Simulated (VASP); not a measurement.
# RhPb (P6/mmm) in VASP: single point with PBEsol

Aim: the single point of RhPb with PBEsol.

All numbers are computed with VASP 6.6.1; they aren't measurements. Logs are shortened: lines on timing, memory, paths and dates and some standing lists are left out, and cuts for length are marked.

## Step 1: The cell of the first run

The structure is hexagonal, space group P6/mmm (No. 191). The conventional cell has a = 5.867 Å, b = 5.867 Å, c = 4.327 Å, α = 90.00°, β = 90.00°, γ = 120.00°. Rh (site symmetry mmm) has 6 Pb at 2.75 to 2.93 Å and 4 Rh at 2.93 Å within 3.6 Å. Pb (site symmetry -6m2) has 6 Rh at 2.75 Å and 3 Pb at 3.39 Å within 3.6 Å. Pb (site symmetry 6/mmm) has 6 Rh at 2.93 Å and 12 Pb at 4.02 Å within 4.1 Å.

## Step 2: Single point, PBEsol

File POSCAR:

```
RhPb
1.0
    5.8667277048      0.0000000000      0.0000000000
   -2.9333638524      5.0807352295      0.0000000000
    0.0000000000      0.0000000000      4.3271352775
Rh Pb
3 3
Direct
    0.5000000000      0.0000000000      0.0000000000
    0.5000000000      0.5000000000      0.0000000000
    0.0000000000      0.5000000000      0.0000000000
    0.3333333333      0.6666666667      0.5000000000
    0.6666666667      0.3333333333      0.5000000000
    0.0000000000      0.0000000000      0.0000000000
```

File INCAR.step1:

```
PREC     = Accurate       # precision mode
ENCUT    = 520            # plane-wave cutoff, eV
EDIFF    = 1E-6           # SCF threshold, eV
ISMEAR   = 0              # smearing method
SIGMA    = 0.1            # smearing width, eV
LREAL    = F              # projectors in reciprocal space
LASPH    = T              # aspherical terms in the spheres
NELM     = 60             # most SCF steps
ALGO     = Fast           # electronic algorithm
ISIF     = 2              # what is computed and relaxed
LWAVE    = F              # write WAVECAR
LCHARG   = T              # write CHGCAR
LMAXMIX  = 4              # l up to which the mixer works
GGA      = PS             # functional
NBANDS   = 52             # bands
```

File INCAR.step2:

```
PREC     = Accurate       # precision mode
ENCUT    = 520            # plane-wave cutoff, eV
EDIFF    = 1E-6           # SCF threshold, eV
ISMEAR   = 0              # smearing method
SIGMA    = 0.1            # smearing width, eV
LREAL    = F              # projectors in reciprocal space
LASPH    = T              # aspherical terms in the spheres
NELM     = 60             # most SCF steps
ALGO     = Fast           # electronic algorithm
ISIF     = 2              # what is computed and relaxed
LWAVE    = F              # write WAVECAR
LCHARG   = F              # write CHGCAR
LMAXMIX  = 4              # l up to which the mixer works
GGA      = PS             # functional
LORBIT   = 11             # projections on sites
NEDOS    = 1001           # points of the DOS
ICHARG   = 11             # starting density
```

File KPOINTS:

```
Automatic mesh
0
Gamma
  1 1 1
```

Potentials or basis: VASP PAW PBE potentials, release 64 (Rh_pv, Pb_d).

Launch:

```sh
$ cat potpaw_PBE.64/Rh_pv/POTCAR potpaw_PBE.64/Pb_d/POTCAR > POTCAR
$ cp INCAR.step1 INCAR
$ mpirun -np 1 vasp_std > vasp.out
$ cp INCAR.step2 INCAR
$ mpirun -np 1 vasp_std > vasp.out
```

OUTCAR:

```text
PREC = Accurate
   ENCUT = 520
   EDIFF = 1E-6
   ISMEAR = 0
   LREAL = F
   LASPH = T
   NELM = 60
   ISIF = 2
   GGA = PS
   LORBIT = 11
   ICHARG = 11

 ion  position               nearest neighbor table
   1  0.500  0.000  0.000-   4 2.75   5 2.75   4 2.75   5 2.75   6 2.93   6 2.93   2 2.93   2 2.93
                             3 2.93   3 2.93
   2  0.500  0.500  0.000-   4 2.75   5 2.75   4 2.75   5 2.75   3 2.93   3 2.93   6 2.93   1 2.93
                             1 2.93   6 2.93
   3  0.000  0.500  0.000-   4 2.75   5 2.75   4 2.75   5 2.75   2 2.93   2 2.93   6 2.93   6 2.93
                             1 2.93   1 2.93
   4  0.333  0.667  0.500-   3 2.75   3 2.75   1 2.75   1 2.75   2 2.75   2 2.75   5 3.39   5 3.39
                             5 3.39   6 4.02   6 4.02   6 4.02   6 4.02   6 4.02   6 4.02
   5  0.667  0.333  0.500-   3 2.75   3 2.75   1 2.75   1 2.75   2 2.75   2 2.75   4 3.39   4 3.39
                             4 3.39   6 4.02   6 4.02   6 4.02   6 4.02   6 4.02   6 4.02
   6  0.000  0.000  0.000-   1 2.93   1 2.93   3 2.93   3 2.93   2 2.93   2 2.93   5 4.02   4 4.02
                             5 4.02   4 4.02   5 4.02   4 4.02   4 4.02   5 4.02   4 4.02   4 4.02

  LATTYP: Found a hexagonal cell.
 ALAT       =     5.8667277048
 C/A-ratio  =     0.7375722030

  Lattice vectors:

 A1 = (   5.8667277048,   0.0000000000,   0.0000000000)
 A2 = (  -2.9333638524,   5.0807352295,   0.0000000000)
 A3 = (   0.0000000000,   0.0000000000,   4.3271352775)

Analysis of symmetry for initial positions (statically):
=====================================================================
 Subroutine PRICEL returns:
 Original cell was already a primitive cell.

 Routine SETGRP: Setting up the symmetry group for a
 hexagonal supercell.

 Subroutine GETGRP returns: Found 24 space group operations
 (whereof 24 operations were pure point group operations)
 out of a pool of 24 trial point group operations.

The static configuration has the point symmetry D_6h.

Analysis of symmetry for dynamics (positions and initial velocities):
=====================================================================
 Subroutine PRICEL returns:
 Original cell was already a primitive cell.

 Routine SETGRP: Setting up the symmetry group for a
 hexagonal supercell.

 Subroutine GETGRP returns: Found 24 space group operations
 (whereof 24 operations were pure point group operations)
 out of a pool of 24 trial point group operations.

The dynamic configuration has the point symmetry D_6h.

 Subroutine INISYM returns: Found 24 space group operations
 (whereof 24 operations are pure point group operations),
 and found     1 'primitive' translations

----------------------------------------------------------------------------------------

                                     Primitive cell

  volume of cell :     128.9802

  direct lattice vectors                    reciprocal lattice vectors
     5.866727705  0.000000000  0.000000000     0.170452772  0.098410954  0.000000000
    -2.933363852  5.080735230  0.000000000     0.000000000  0.196821908  0.000000000
     0.000000000  0.000000000  4.327135278     0.000000000  0.000000000  0.231099778

  length of vectors
     5.866727705  5.866727705  4.327135278     0.196821908  0.196821908  0.231099778

  position of ions in fractional coordinates (direct lattice)
     0.500000000  0.000000000  0.000000000
     0.500000000  0.500000000  0.000000000
     1.000000000  0.500000000  0.000000000
     0.333333333  0.666666667  0.500000000
     0.666666667  0.333333333  0.500000000
     0.000000000  0.000000000  0.000000000

  ion indices of the primitive-cell ions
   primitive index   ion index
                 1           1
                 2           2
                 3           3
                 4           4
                 5           5
                 6           6

----------------------------------------------------------------------------------------

 KPOINTS: Automatic mesh

Automatic generation of k-mesh.
 Grid dimensions read from file:
 generate k-points for:    1    1    1

 Generating k-lattice:

  Cartesian coordinates                     Fractional coordinates (reciprocal lattice)
     0.170452772  0.098410954  0.000000000     1.000000000 -0.000000000  0.000000000
     0.000000000  0.196821908  0.000000000     0.000000000  1.000000000  0.000000000
     0.000000000  0.000000000  0.231099778     0.000000000  0.000000000  1.000000000

  Length of vectors
     0.196821908  0.196821908  0.231099778

  Shift w.r.t. Gamma in fractional coordinates (k-lattice)
     0.000000000  0.000000000  0.000000000

 Subroutine IBZKPT returns following result:
 ===========================================

 Found      1 irreducible k-points:

 Following reciprocal coordinates:
            Coordinates               Weight
  0.000000  0.000000  0.000000      1.000000
   k-points           NKPTS =      1   k-points in BZ     NKDIM =      1   number of bands    NBANDS=     52
   number of dos      NEDOS =   1001   number of ions     NIONS =      6
   total plane-waves  NPLWV =  73728
   dimension x,y,z NGX =    48 NGY =   48 NGZ =   32
   dimension x,y,z NGXF=    96 NGYF=   96 NGZF=   64
   ions per type =               3   3
   NGX,Y,Z   is equivalent  to a cutoff of  13.60, 13.60, 12.29 a.u.
   NGXF,Y,Z  is equivalent  to a cutoff of  27.20, 27.20, 24.59 a.u.
 SYSTEM =  unknown system
   PREC   = accura    normal or accurate (medium, high low for compatibility)
   ISTART =      0    job   : 0-new  1-cont  2-samecut
   ICHARG =     11    charge: 1-file 2-atom 10-const
   ISPIN  =      1    spin polarized calculation?
   LNONCOLLINEAR =      F non collinear calculations
   LSORBIT =      F    spin-orbit coupling
   LASPH  =      T    aspherical Exc in radial PAW
   ENCUT  =  520.0 eV  38.22 Ry    6.18 a.u.  10.91 10.91  8.05*2*pi/ulx,y,z
   NELM   =     60;   NELMIN=  2; NELMDL=  0     # of ELM steps
   EDIFF  = 0.1E-05   stopping-criterion for ELM
   LREAL  =      F    real-space projection
   EDIFFG = 0.1E-04   stopping-criterion for IOM
   NSW    =      0    number of steps for IOM
   IBRION =     -1    ionic relax: 0-MD 1-quasi-New 2-CG
   NFREE  =      0    steps in history (QN), initial steepest desc. (CG)
   ISIF   =      2    stress and relaxation
   ISYM   =      2    0-nonsym 1-usesym 2-fastsym
   POTIM  = 0.5000    time-step for ionic-motion
   TEBEG  =    0.0;   TEEND  =   0.0 temperature during run
   PSTRESS=    0.0 pullay stress
   NELECT =      87.0000    total number of electrons
   NUPDOWN=      -1.0000    fix difference up-down
   EMIN   =  10.00;   EMAX   =-10.00  energy-range for DOS
   EFERMI =   0.00;   METHOD = LEGACY
   ISMEAR =     0;   SIGMA  =   0.10  broadening in eV -4-tet -1-fermi 0-gaus
   EFERMI_NEDOS =   21; number of points for ismear=-14 and -15
   IALGO  =     68    algorithm
   IMIX   =      4    mixing-type and parameters
     AMIX     =   0.40;   BMIX     =  1.00
     AMIX_MAG =   1.60;   BMIX_MAG =  1.00
  volume/ion in A,a.u.               =      21.50       145.07
  Fermi-wavevector in a.u.,A,eV,Ry     =   1.435733  2.713141 28.046075  2.061328
  Thomas-Fermi vector in A             =   2.554999
   LORBIT       =     11    0 simple, 1 ext, 2 COOP (PROOUT), +10 PAW based schemes
   GGA     = PS    functional components
   LHFCALC =     F    Hartree Fock is set to
   AEXX    =    0.0000 exact exchange contribution
   IVDW    =     0    specifies the selected vdW correction
   LEPSILON=     F    determine dielectric tensor
   LRPA    =     F    only Hartree local field effects (RPA)
 non-spin polarized calculation
 RMM-DIIS sequential band-by-band and
 Gauss-broadening in eV      SIGMA  =   0.10
  energy-cutoff  :      520.00
  volume of cell :      128.98
 maximum number of plane-waves:      3497
 NGX is ok and might be reduce to    42

 number of electron      86.9999989 magnetization

 Free energy of the ion-electron system (eV)
  ---------------------------------------------------
  ext. energy  EPLUGINS =         0.00000000
  ---------------------------------------------------
  free energy    TOTEN  =       -32.92386181 eV

  energy without entropy =      -32.84894379  energy(sigma->0) =      -32.88640280

 E-fermi :   7.7596     XC(G=0): -11.6381

 val. band max:        7.2791471525   @ k =   0.0000   0.0000   0.0000
 cond. band min:       7.7724398285   @ k =   0.0000   0.0000   0.0000
 fundamental gap:      0.4932926760
 Fermi energy:         7.7595914069

 k-point     1 :       0.0000    0.0000    0.0000
  band No.  band energies     occupation
      1     -38.5918      2.00000
      2     -38.4121      2.00000
      3     -38.4120      2.00000
      4     -38.1428      2.00000
      5     -38.1427      2.00000
      6     -38.0902      2.00000
[... 44 lines left out ...]
     51      13.1658      0.00000
     52      13.3245      0.00000

------------------------ aborting loop because EDIFF is reached ----------------------------------------

  FORCE on cell =-STRESS in cart. coord.  units (eV):
  Direction    XX          YY          ZZ          XY          YZ          ZX
  --------------------------------------------------------------------------------------
  -------------------------------------------------------------------------------------
  Total        0.0224921      0.0224921     -0.0138541     -0.0000000      0.0000000     -0.0000000
  in kB        0.2793940      0.2793940     -0.1720941     -0.0000000      0.0000000     -0.0000000
  external PRESSURE =       0.1288980 kB  Pullay stress =       0.0000000 kB

 VOLUME and BASIS-vectors are now :
 -----------------------------------------------------------------------------
  energy-cutoff  :      520.00
  volume of cell :      128.98
      direct lattice vectors                 reciprocal lattice vectors
     5.866727705  0.000000000  0.000000000     0.170452772  0.098410954  0.000000000
    -2.933363852  5.080735230  0.000000000     0.000000000  0.196821908  0.000000000
     0.000000000  0.000000000  4.327135278     0.000000000  0.000000000  0.231099778

 POSITION                                       TOTAL-FORCE (eV/Angst)
 -----------------------------------------------------------------------------------
      2.93336      0.00000      0.00000        -0.000000      0.000000      0.000000
      1.46668      2.54037      0.00000        -0.000000      0.000000      0.000000
     -1.46668      2.54037      0.00000        -0.000000      0.000000      0.000000
     -0.00000      3.38716      2.16357         0.000000      0.000000     -0.000000
      2.93336      1.69358      2.16357        -0.000000      0.000000      0.000000
      0.00000      0.00000      0.00000        -0.000000      0.000000      0.000000
 -----------------------------------------------------------------------------------
    total drift:                               -0.000000      0.000000      0.000000

  FREE ENERGIE OF THE ION-ELECTRON SYSTEM (eV)
  ---------------------------------------------------
  free  energy   TOTEN  =       -32.9238618097 eV

  energy  without entropy=      -32.8489437895  energy(sigma->0) =      -32.88640280

 total charge

# of ion       s       p       d       tot
------------------------------------------
    1        0.251   6.266   7.169  13.686
    2        0.251   6.266   7.169  13.686
    3        0.251   6.266   7.169  13.686
    4        1.248   1.009   9.876  12.133
    5        1.248   1.009   9.876  12.133
    6        1.216   0.886   9.860  11.962
--------------------------------------------------
tot          4.465  21.702  51.118  77.285
```

It took 18 s on 1 thread of Intel Xeon 6975P-C (Granite Rapids), shared host; peak memory 0.24 GiB.

What came out:

| Quantity | Value |
| --- | --- |
| Valence electrons inside the program's atomic spheres | Rh 13.69; Pb 12.13, 11.96 (each value once) |

Caveat: the k points lie up to 1.45 Å⁻¹ apart; the PAW data sets were made with another functional, which shifts forces and pressure a little; spin-orbit coupling is left out, which moves the levels of the heavy elements.
